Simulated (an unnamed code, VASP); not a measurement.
**BiTeBr in two plane-wave programs**

One calculation is typed for both programs; each brings its own data sets and cutoff. How far apart do they land? The cell is taken from a series of VASP runs on this material, whose earlier steps may have relaxed, scaled or displaced it; both programs get it as it stands.

Main program and level: unnamed code; plane waves, with VASP 6.6.1 beside it; relaxation of cell and atoms at r2SCAN with rVV10.

### Step 1. The starting structure

The structure is trigonal, space group P3m1 (No. 156). The conventional cell has a = 4.289 Å, b = 4.289 Å, c = 6.621 Å, α = 90.00°, β = 90.00°, γ = 120.00°. Nearest to Bi lie 3 Te at 3.02 Å and 3 Br at 3.11 Å. Nearest to Te lie 3 Bi at 3.02 Å. Br has 3 Bi at 3.11 Å nearest. Farther neighbours and most contacts between anions are not listed.

Structure file:

```xyz
3
Lattice="4.2890 0.0000 0.0000 -2.1445 3.7144 0.0000 0.0000 0.0000 6.6214" Properties=species:S:1:pos:R:3 pbc="T T T"
Bi    0.0000    0.0000    0.0462
Te    0.0000    2.4762    1.7834
Br    2.1445    1.2381    4.7918
```

### Step 2. VASP: relaxation of cell and atoms, r2SCAN with rVV10

The relaxed volume is the usual yardstick between codes: its relative difference is about their pressure difference at one cell divided by the bulk modulus.

Lines of VASP's logs that name or quote its potential files are left out.

Input file INCAR:

```
SYSTEM = BiTeBr
PREC = Accurate
ENCUT = 450
EDIFF = 1E-07
NELM = 100
ISMEAR = 0
SIGMA = 0.03
LREAL = .FALSE.
ALGO = Normal
METAGGA = R2SCAN
LUSE_VDW = .TRUE.
IVDW_NL = 2
BPARAM = 11.95
CPARAM = 0.0093
LASPH = .TRUE.
NBANDS = 20
LORBIT = 11
LWAVE = .FALSE.
LCHARG = .FALSE.
KPAR = 2
IBRION = 2
NSW = 50
ISIF = 3
EDIFFG = -0.002
```

Input file POSCAR:

```
BiTeBr
1.0
    4.2889649009      0.0000000000      0.0000000000
   -2.1444824505      3.7143525602      0.0000000000
    0.0000000000      0.0000000000      6.6213886049
Bi Te Br
1 1 1
Direct
    0.0000000000      0.0000000000      0.0069769634
    0.3333333333      0.6666666667      0.2693359969
    0.6666666667      0.3333333333      0.7236870397
```

Input file KPOINTS:

```
Automatic mesh
0
Gamma
6 6 4
0 0 0
```

PAW data sets: Bi_d, Te and Br (PBE family, release 64).

Launch:

```
$ mpirun -np 2 vasp_std
```

Numbers of over 12 decimals in the logs are rounded to 6 here.

Log:

```text
[banner, memory and clock lines left out]
running    2 mpi-ranks, on    1 nodes
 distrk:  each k-point on    1 cores,    2 groups
 distr:  one band on    1 cores,    1 groups

 POSCAR found type information on POSCAR BiTeBr
 POSCAR found :  3 types and       3 ions
|                                                                             |
|               ----> ADVICE to this user running VASP <----                  |
|                                                                             |
|     You have switched on vdW-DFT.                                           |
|     This routine was written and supplied by Jiri Klimes. We recommend      |
|     that you carefully read and cite the following publications:            |
|       J. Klimes, D.R. Bowler, A. Michelides                                 |
|          J. Phys.: Cond Matt. 22 022201 (2010)                              |
|       J. Klimes, D.R. Bowler, A. Michelides                                 |
|          Phys. Rev. B. 83, 195131 (2011)                                    |
|     and references therein.                                                 |
|                                                                             |

|                                                                             |
|               ----> ADVICE to this user running VASP <----                  |
|                                                                             |
|     You enforced a specific xc type in the INCAR file but a different       |
|     [... a line on the potential file left out ...]
|     I HOPE YOU KNOW WHAT YOU ARE DOING!                                     |
|                                                                             |

 LDA part: xc-table for (None), standard interpolation
 POSCAR, INCAR and KPOINTS ok, starting setup
 FFT: planning ... GRIDC
 FFT: planning ... GRID_SOFT
 FFT: planning ... GRID
 WAVECAR not read
 entering main loop
       N       E                     dE             d eps       ncg     rms          rms(c)
Total rVV10 correction in eV:      0.7720126    33.3157174
Total rVV10 correction in eV:      0.7720126    33.3157174
DAV:   1     0.132308626490E+03    0.13231E+03   -0.11999E+04   960   0.119E+03
DAV:   2    -0.838818799533E+02   -0.21619E+03   -0.20923E+03  1108   0.311E+02
DAV:   3    -0.103607614438E+03   -0.19726E+02   -0.19453E+02  1160   0.105E+02
DAV:   4    -0.104201404529E+03   -0.59379E+00   -0.59290E+00  1120   0.215E+01
DAV:   5    -0.104224558422E+03   -0.23154E-01   -0.23152E-01  1424   0.396E+00    0.489E+00
Total rVV10 correction in eV:      0.7807953    33.3157173
Total rVV10 correction in eV:      0.7807953    33.3157173
DAV:   6    -0.980211397926E+02    0.62034E+01   -0.18668E+00  1080   0.171E+01    0.399E+00
Total rVV10 correction in eV:      0.7913397    33.3157173
Total rVV10 correction in eV:      0.7913397    33.3157173
DAV:   7    -0.980310789282E+02   -0.99391E-02   -0.46111E-01  1132   0.357E+00    0.159E+00
Total rVV10 correction in eV:      0.7915994    33.3157173
Total rVV10 correction in eV:      0.7915994    33.3157173
DAV:   8    -0.980412916547E+02   -0.10213E-01   -0.50517E-02  1080   0.166E+00    0.803E-01
Total rVV10 correction in eV:      0.7947105    33.3157173
Total rVV10 correction in eV:      0.7947105    33.3157173
DAV:   9    -0.980442216556E+02   -0.29300E-02   -0.88015E-03  1124   0.776E-01    0.157E-01
Total rVV10 correction in eV:      0.7955139    33.3157173
Total rVV10 correction in eV:      0.7955139    33.3157173
DAV:  10    -0.980445456640E+02   -0.32401E-03   -0.14344E-03  1144   0.224E-01    0.866E-02
Total rVV10 correction in eV:      0.7957209    33.3157173
Total rVV10 correction in eV:      0.7957209    33.3157173
DAV:  11    -0.980446087356E+02   -0.63072E-04   -0.27893E-04  1072   0.114E-01    0.349E-02
Total rVV10 correction in eV:      0.7956664    33.3157173
Total rVV10 correction in eV:      0.7956664    33.3157173
DAV:  12    -0.980446128596E+02   -0.41240E-05   -0.28489E-05  1508   0.420E-02    0.142E-02
Total rVV10 correction in eV:      0.7956996    33.3157173
Total rVV10 correction in eV:      0.7956996    33.3157173
DAV:  13    -0.980446139185E+02   -0.10588E-05   -0.29018E-06  1088   0.149E-02    0.702E-03
Total rVV10 correction in eV:      0.7957142    33.3157173
Total rVV10 correction in eV:      0.7957142    33.3157173
DAV:  14    -0.980446139320E+02   -0.13538E-07   -0.14458E-06  1304   0.117E-02    0.382E-03
Total rVV10 correction in eV:      0.7957327    33.3157173
Total rVV10 correction in eV:      0.7957327    33.3157173
DAV:  15    -0.980446141777E+02   -0.24571E-06   -0.40932E-07  1088   0.547E-03    0.967E-04
Total rVV10 correction in eV:      0.7957324    33.3157173
Total rVV10 correction in eV:      0.7957324    33.3157173
DAV:  16    -0.980446141572E+02    0.20474E-07   -0.27696E-08   660   0.109E-03
Total rVV10 correction in eV:      0.7957320    33.3157173
Total rVV10 correction in eV:      0.7957320    33.3157173
Total rVV10 correction in eV:      0.7957331    33.3157173
Total rVV10 correction in eV:      0.7957331    33.3157173
   1 F= -.98044614E+02 E0= -.98044614E+02  d E =-.980446E+02
 curvature:   0.00 expect dE= 0.000E+00 dE for cont linesearch  0.000E+00
 trial: gam= 0.00000 g(F)=  0.290E-06 g(S)=  0.144E-06 ort = 0.000E+00 (trialstep = 0.100E+01)
 search vector abs. value=  0.434E-06
 reached required accuracy - stopping structural energy minimisation
```

OUTCAR, selected parts (step 2):

```text
ion  position               nearest neighbor table
   1  0.000  0.000  0.007-   2 3.02   2 3.02   2 3.02   3 3.11   3 3.11   3 3.11
   2  0.333  0.667  0.269-   1 3.02   1 3.02   1 3.02
   3  0.667  0.333  0.724-   1 3.11   1 3.11   1 3.11

  LATTYP: Found a hexagonal cell.
 ALAT       =     4.2889649009
 C/A-ratio  =     1.5438197229

 Subroutine GETGRP returns: Found  6 space group operations
 (whereof  6 operations were pure point group operations)

The static configuration has the point symmetry C_3v.

 Found     24 irreducible k-points:

   k-points           NKPTS =     24   k-points in BZ     NKDIM =     24   number of bands    NBANDS=     20

   dimension x,y,z NGX =    30 NGY =   30 NGZ =   48
   dimension x,y,z NGXF=    60 NGYF=   60 NGZF=   96

   ENCUT  =  450.0 eV  33.07 Ry    5.75 a.u.   7.42  7.42 11.45*2*pi/ulx,y,z

   NELECT =      28.0000    total number of electrons

 k-points in reciprocal lattice and weights: Automatic mesh
   0.00000000  0.00000000  0.00000000       0.007
   0.16666667  0.00000000  0.00000000       0.042
   0.33333333  0.00000000  0.00000000       0.042
   0.50000000  0.00000000  0.00000000       0.021
   0.16666667  0.16666667  0.00000000       0.042
   0.33333333  0.16666667  0.00000000       0.083
   0.33333333  0.33333333  0.00000000       0.014
   0.00000000  0.00000000  0.25000000       0.014
   0.16666667  0.00000000  0.25000000       0.042
[...]
0.33333333  0.16666667  0.50000000       0.083
   0.33333333  0.33333333  0.50000000       0.014

 average (electrostatic) potential at core
       1-114.0959       2 -95.2190       3 -66.3688

 E-fermi :   3.4978

 k-point     1 :       0.0000    0.0000    0.0000
  band No.  band energies     occupation
    ...
     10       1.2972      2.00000
     11       1.2972      2.00000
     12       2.4885      2.00000
     13       2.5614      2.00000
     14       2.5614      2.00000
     15       5.1504      0.00000
     16       5.8592      0.00000
     17       5.8592      0.00000
     18      10.2778      0.00000
     19      10.8633      0.00000
    ...

 k-point     2 :       0.1667    0.0000    0.0000
  band No.  band energies     occupation
    ...
     10       0.8758      2.00000
     11       1.0036      2.00000
     12       2.3420      2.00000
     13       2.4646      2.00000
     14       2.9515      2.00000
     15       5.3194      0.00000
     16       6.1321      0.00000
     17       6.1621      0.00000
     18       9.6763      0.00000
     19      10.7035      0.00000
    ...

 k-point     3 :       0.3333    0.0000    0.0000
  band No.  band energies     occupation
    ...
     10       0.0867      2.00000
     11       0.5248      2.00000
     12       1.6474      2.00000
     13       2.2856      2.00000
     14       2.7680      2.00000
     15       5.4137      0.00000
     16       6.4022      0.00000
     17       7.1361      0.00000
     18       8.6874      0.00000
     19      11.2339      0.00000
    ...

  Total        0.0005330      0.0005330      0.0028970     -0.0000000     -0.0000000     -0.0000000
  in kB        0.0080957      0.0080957      0.0440026     -0.0000000     -0.0000000     -0.0000000
  external PRESSURE =       0.0200646 kB  Pullay stress =       0.0000000 kB

  energy-cutoff  :      450.00
  volume of cell :      105.48
      direct lattice vectors                 reciprocal lattice vectors
     4.288964901  0.000000000  0.000000000     0.233156490  0.134612962  0.000000000
    -2.144482450  3.714352560  0.000000000     0.000000000  0.269225924  0.000000000
     0.000000000  0.000000000  6.621388605     0.000000000  0.000000000  0.151025723

 POSITION                                       TOTAL-FORCE (eV/Angst)
 -----------------------------------------------------------------------------------
      0.00000      0.00000      0.04620        -0.000000      0.000000     -0.001539
     -0.00000      2.47624      1.78338        -0.000000      0.000000      0.001879
      2.14448      1.23812      4.79181         0.000000     -0.000000     -0.000339
 -----------------------------------------------------------------------------------
    total drift:                                0.000000     -0.000000     -0.000383

  FREE ENERGIE OF THE ION-ELECTRON SYSTEM (eV)
  ---------------------------------------------------
  free  energy   TOTEN  =       -98.0446141572 eV

  energy  without entropy=      -98.0446141572  energy(sigma->0) =      -98.04461416

 reached required accuracy - stopping structural energy minimisation

 total charge
# of ion       s       p       d       tot
------------------------------------------
    1        1.591   1.053   9.944  12.587
    2        1.402   1.959   0.023   3.384
    3        1.615   3.241   0.012   4.868
--------------------------------------------------
tot          4.608   6.253   9.978  20.839

[... 3 further parts left out ...]
```

The run keeps the 6 symmetry operations of its start, so it cannot find a distortion of lower symmetry.

(Part 1 of 2 ends here.)

[Lines on the potential files, build, host, timing and source positions are cut from VASP's logs without a mark.]

[Logs are printed without paths, hosts, clocks, repeated set-up lines and the standing remarks that a program may print on its own settings, such as how far it seeks lower states.]

[Hosts, paths, dates, database ids (printed as entryN), source tags and the programs' standing remarks are cut or masked in the printed files.]
